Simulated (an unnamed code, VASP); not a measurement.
# Cross-check of CsI between VASP and the unnamed code

One calculation is typed for both programs; each brings its own data sets and cutoff. How far apart do they land? The cell is taken from a series of VASP runs on this material, whose earlier steps may have relaxed, scaled or displaced it; both programs get it as it stands.

Main program and level: unnamed code; plane waves, with VASP 6.6.1 beside it; band structure at r2SCAN-EpsX with an exact-exchange share of 0.291.

### Step 1. The starting structure

Symmetry: Pm-3m, No. 221, cubic system. Conventional cell: a = 4.567 Å, b = 4.567 Å, c = 4.567 Å, α = 90.00°, β = 90.00°, γ = 90.00°. Nearest to Cs lie 8 I at 3.95 Å. Nearest to I lie 8 Cs at 3.95 Å. Farther neighbours and most contacts between anions are not listed.

Coordinates:

```xyz
2
Lattice="4.5667 0.0000 0.0000 0.0000 4.5667 0.0000 0.0000 0.0000 4.5667" Properties=species:S:1:pos:R:3 pbc="T T T"
Cs    0.0000    0.0000    0.0000
I     2.2833    2.2833    2.2833
```

### Step 2. VASP: band structure, r2SCAN-EpsX with an exact-exchange share of 0.291

The same path points are solved in both programs, so levels can be compared one by one.

Lines of VASP's logs that name or quote its potential files are left out.

The run reads the wave functions of an earlier VASP run, which isn't shown here.

INCAR reads:

```
SYSTEM = CsI
PREC = Accurate
ENCUT = 350
EDIFF = 1E-06
NELM = 100
ISMEAR = 0
SIGMA = 0.03
LREAL = .FALSE.
ALGO = Normal
LHFCALC = .TRUE.
AEXX = 0.291
METAGGA = R2SCAN
LASPH = .TRUE.
NBANDS = 20
PRECFOCK = Fast
HFRCUT = -1
LORBIT = 11
LWAVE = .FALSE.
LCHARG = .FALSE.
KPAR = 2
```

POSCAR reads:

```
CsI
1.0
    4.5667000000      0.0000000000      0.0000000000
    0.0000000000      4.5667000000      0.0000000000
    0.0000000000      0.0000000000      4.5667000000
Cs I
1 1
Direct
    0.0000000000      0.0000000000      0.0000000000
    0.5000000000      0.5000000000      0.5000000000
```

KPOINTS reads:

```
Automatic mesh
0
Gamma
3 3 3
0 0 0
```

KPOINTS_OPT reads:

```
Line mode
10
Line-mode
Reciprocal
  0.00000000   0.00000000   0.00000000 GAMMA
  0.00000000   0.50000000   0.00000000 X

  0.00000000   0.50000000   0.00000000 X
  0.50000000   0.50000000   0.00000000 M

  0.50000000   0.50000000   0.00000000 M
  0.00000000   0.00000000   0.00000000 GAMMA

  0.00000000   0.00000000   0.00000000 GAMMA
  0.50000000   0.50000000   0.50000000 R

  0.50000000   0.50000000   0.50000000 R
  0.00000000   0.50000000   0.00000000 X

  0.50000000   0.50000000   0.00000000 M
  0.50000000   0.50000000   0.50000000 R
```

Potentials, in the order of the species: Cs_sv and I (PBE family, release 64).

The run is started by

```bash
$ mpirun -np 4 vasp_std
```

Numbers of over 12 decimals in the logs are rounded to 6 here.

The log of the run:

```text
[banner, memory and clock lines left out]
running    4 mpi-ranks, on    1 nodes
 distrk:  each k-point on    2 cores,    2 groups
 distr:  one band on    1 cores,    2 groups

 POSCAR found type information on POSCAR CsI
 POSCAR found :  2 types and       2 ions
|                                                                             |
|               ----> ADVICE to this user running VASP <----                  |
|                                                                             |
|     You enforced a specific xc type in the INCAR file but a different       |
|     [... a line on the potential file left out ...]
|     I HOPE YOU KNOW WHAT YOU ARE DOING!                                     |
|                                                                             |

 LDA part: xc-table for (None), standard interpolation
 found WAVECAR, reading the header
 POSCAR, INCAR and KPOINTS ok, starting setup
 FFT: planning ... GRIDC
 FFT: planning ... GRID_SOFT
 FFT: planning ... GRID
 HFRCUT set to (new)   8.498864
 reading WAVECAR
 the WAVECAR file was read successfully
 initial charge from wavefunction
 entering main loop
       N       E                     dE             d eps       ncg     rms          rms(c)
DAV:   1    -0.410288926697E+02   -0.41029E+02   -0.12787E+00   160   0.647E+00    0.555E+00
DAV:   2    -0.410494765379E+02   -0.20584E-01   -0.38950E-02   176   0.977E-01    0.401E+00
DAV:   3    -0.410470689144E+02    0.24076E-02   -0.12905E-03   168   0.186E-01    0.240E+00
DAV:   4    -0.410459221976E+02    0.11467E-02   -0.38669E-04   192   0.115E-01    0.142E+00
DAV:   5    -0.410455422887E+02    0.37991E-03   -0.18982E-04   196   0.766E-02    0.836E-01
DAV:   6    -0.410454235892E+02    0.11870E-03   -0.53536E-05   196   0.419E-02    0.492E-01
DAV:   7    -0.410453867159E+02    0.36873E-04   -0.16064E-05   196   0.232E-02    0.286E-01
DAV:   8    -0.410453759818E+02    0.10734E-04   -0.58287E-06   196   0.141E-02    0.166E-01
DAV:   9    -0.410453733130E+02    0.26688E-05   -0.23105E-06   188   0.905E-03    0.949E-02
DAV:  10    -0.410453729291E+02    0.38392E-06   -0.86494E-07   156   0.592E-03
   1 F= -.41045373E+02 E0= -.41045373E+02  d E =-.262432E-23
 Start KPOINTS_OPT (optional k-point list driver)
k-point batch [1-4\60]
       N       E                     dE             ncg
DAV:   1    -0.142991949577E+03   -0.21714E+03      160
DAV:   2    -0.466556035434E+03   -0.32356E+03      176
DAV:   3    -0.503731089460E+03   -0.37175E+02      204
DAV:   4    -0.504516995594E+03   -0.78591E+00      248
DAV:   5    -0.504523751687E+03   -0.67561E-02      220
DAV:   6    -0.504523858208E+03   -0.10652E-03      244
DAV:   7    -0.504523859026E+03   -0.81760E-06      184
[...]
k-point batch [57-60\60]
       N       E                     dE             ncg
DAV:   1    -0.271794525206E+03   -0.20030E+04      160
DAV:   2    -0.515663676021E+03   -0.24387E+03      224
DAV:   3    -0.536493726104E+03   -0.20830E+02      196
DAV:   4    -0.536927776914E+03   -0.43405E+00      228
DAV:   5    -0.536930612739E+03   -0.28358E-02      208
DAV:   6    -0.536930626127E+03   -0.13388E-04      252
DAV:   7    -0.536930626204E+03   -0.76697E-07      192
```

Parts of OUTCAR (step 2):

```text
ion  position               nearest neighbor table
   1  0.000  0.000  0.000-
   2  0.500  0.500  0.500-

  LATTYP: Found a simple cubic cell.
 ALAT       =     4.5667000000

 Subroutine GETGRP returns: Found 48 space group operations
 (whereof 48 operations were pure point group operations)

The static configuration has the point symmetry O_h .

 Found      4 irreducible k-points:

   k-points           NKPTS =      4   k-points in BZ     NKDIM =     27   number of bands    NBANDS=     20

   dimension x,y,z NGX =    28 NGY =   28 NGZ =   28
   dimension x,y,z NGXF=    56 NGYF=   56 NGZF=   56

   ENCUT  =  350.0 eV  25.72 Ry    5.07 a.u.   6.97  6.97  6.97*2*pi/ulx,y,z

   NELECT =      16.0000    total number of electrons

 k-points in reciprocal lattice and weights: Automatic mesh
   0.00000000  0.00000000  0.00000000       0.037
   0.33333333  0.00000000  0.00000000       0.222
   0.33333333  0.33333333  0.00000000       0.444
   0.33333333  0.33333333  0.33333333       0.296

  exchange ACFDT corr.  =         0.00000000  see jH, gK, PRB 81, 115126

 average (electrostatic) potential at core
       1 -46.8313       2 -91.6906

 E-fermi :  -0.5042

 k-point     1 :       0.0000    0.0000    0.0000
  band No.  band energies     occupation
    ...
      4      -8.3568      2.00000
      5      -8.3568      2.00000
      6      -0.7121      2.00000
      7      -0.7121      2.00000
      8      -0.7121      2.00000
      9       5.5822      0.00000
     10       5.7492      0.00000
     11       5.7492      0.00000
     12       9.8007      0.00000
     13       9.8007      0.00000
    ...

 k-point     2 :       0.3333    0.0000    0.0000
  band No.  band energies     occupation
    ...
      4      -8.3038      2.00000
      5      -8.3038      2.00000
      6      -1.9720      2.00000
      7      -0.8400      2.00000
      8      -0.8400      2.00000
      9       6.4415      0.00000
     10       7.3708      0.00000
     11       7.8698      0.00000
     12       9.3346      0.00000
     13       9.7314      0.00000
    ...

 k-point     3 :       0.3333    0.3333    0.0000
  band No.  band energies     occupation
    ...
      4      -8.5293      2.00000
      5      -8.2630      2.00000
      6      -1.7037      2.00000
      7      -1.3940      2.00000
      8      -0.7253      2.00000
      9       6.4472      0.00000
     10       7.0651      0.00000
     11       8.2521      0.00000
     12       8.9573      0.00000
     13       9.0855      0.00000
    ...

  energy-cutoff  :      350.00
  volume of cell :       95.24
      direct lattice vectors                 reciprocal lattice vectors
     4.566700000  0.000000000  0.000000000     0.218976504  0.000000000  0.000000000
     0.000000000  4.566700000  0.000000000     0.000000000  0.218976504  0.000000000
     0.000000000  0.000000000  4.566700000     0.000000000  0.000000000  0.218976504

 POSITION                                       TOTAL-FORCE (eV/Angst)
 -----------------------------------------------------------------------------------
      0.00000      0.00000      0.00000         0.000000      0.000000      0.000000
      2.28335      2.28335      2.28335         0.000000      0.000000      0.000000
 -----------------------------------------------------------------------------------
    total drift:                                0.000000      0.000000     -0.000000

  FREE ENERGIE OF THE ION-ELECTRON SYSTEM (eV)
  ---------------------------------------------------
  free  energy   TOTEN  =       -41.0453729291 eV

  energy  without entropy=      -41.0453729291  energy(sigma->0) =      -41.04537293

 total charge
# of ion       s       p       d       tot
------------------------------------------
    1        2.134   4.745   0.023   6.901
    2        1.492   2.965   0.001   4.458
--------------------------------------------------
tot          3.626   7.710   0.024  11.360

[... 1 further part left out ...]
```

The k-mesh is coarse for unscreened exact exchange, which converges slowly with it.

[end of part 1 of 2]

[Lines on the potential files, build, host, timing and source positions are cut from VASP's logs without a mark.]

[Logs are printed without paths, hosts, clocks, repeated set-up lines and the standing remarks that a program may print on its own settings, such as how far it seeks lower states.]

[Hosts, paths, dates, database ids (printed as entryN), source tags and the programs' standing remarks are cut or masked in the printed files.]
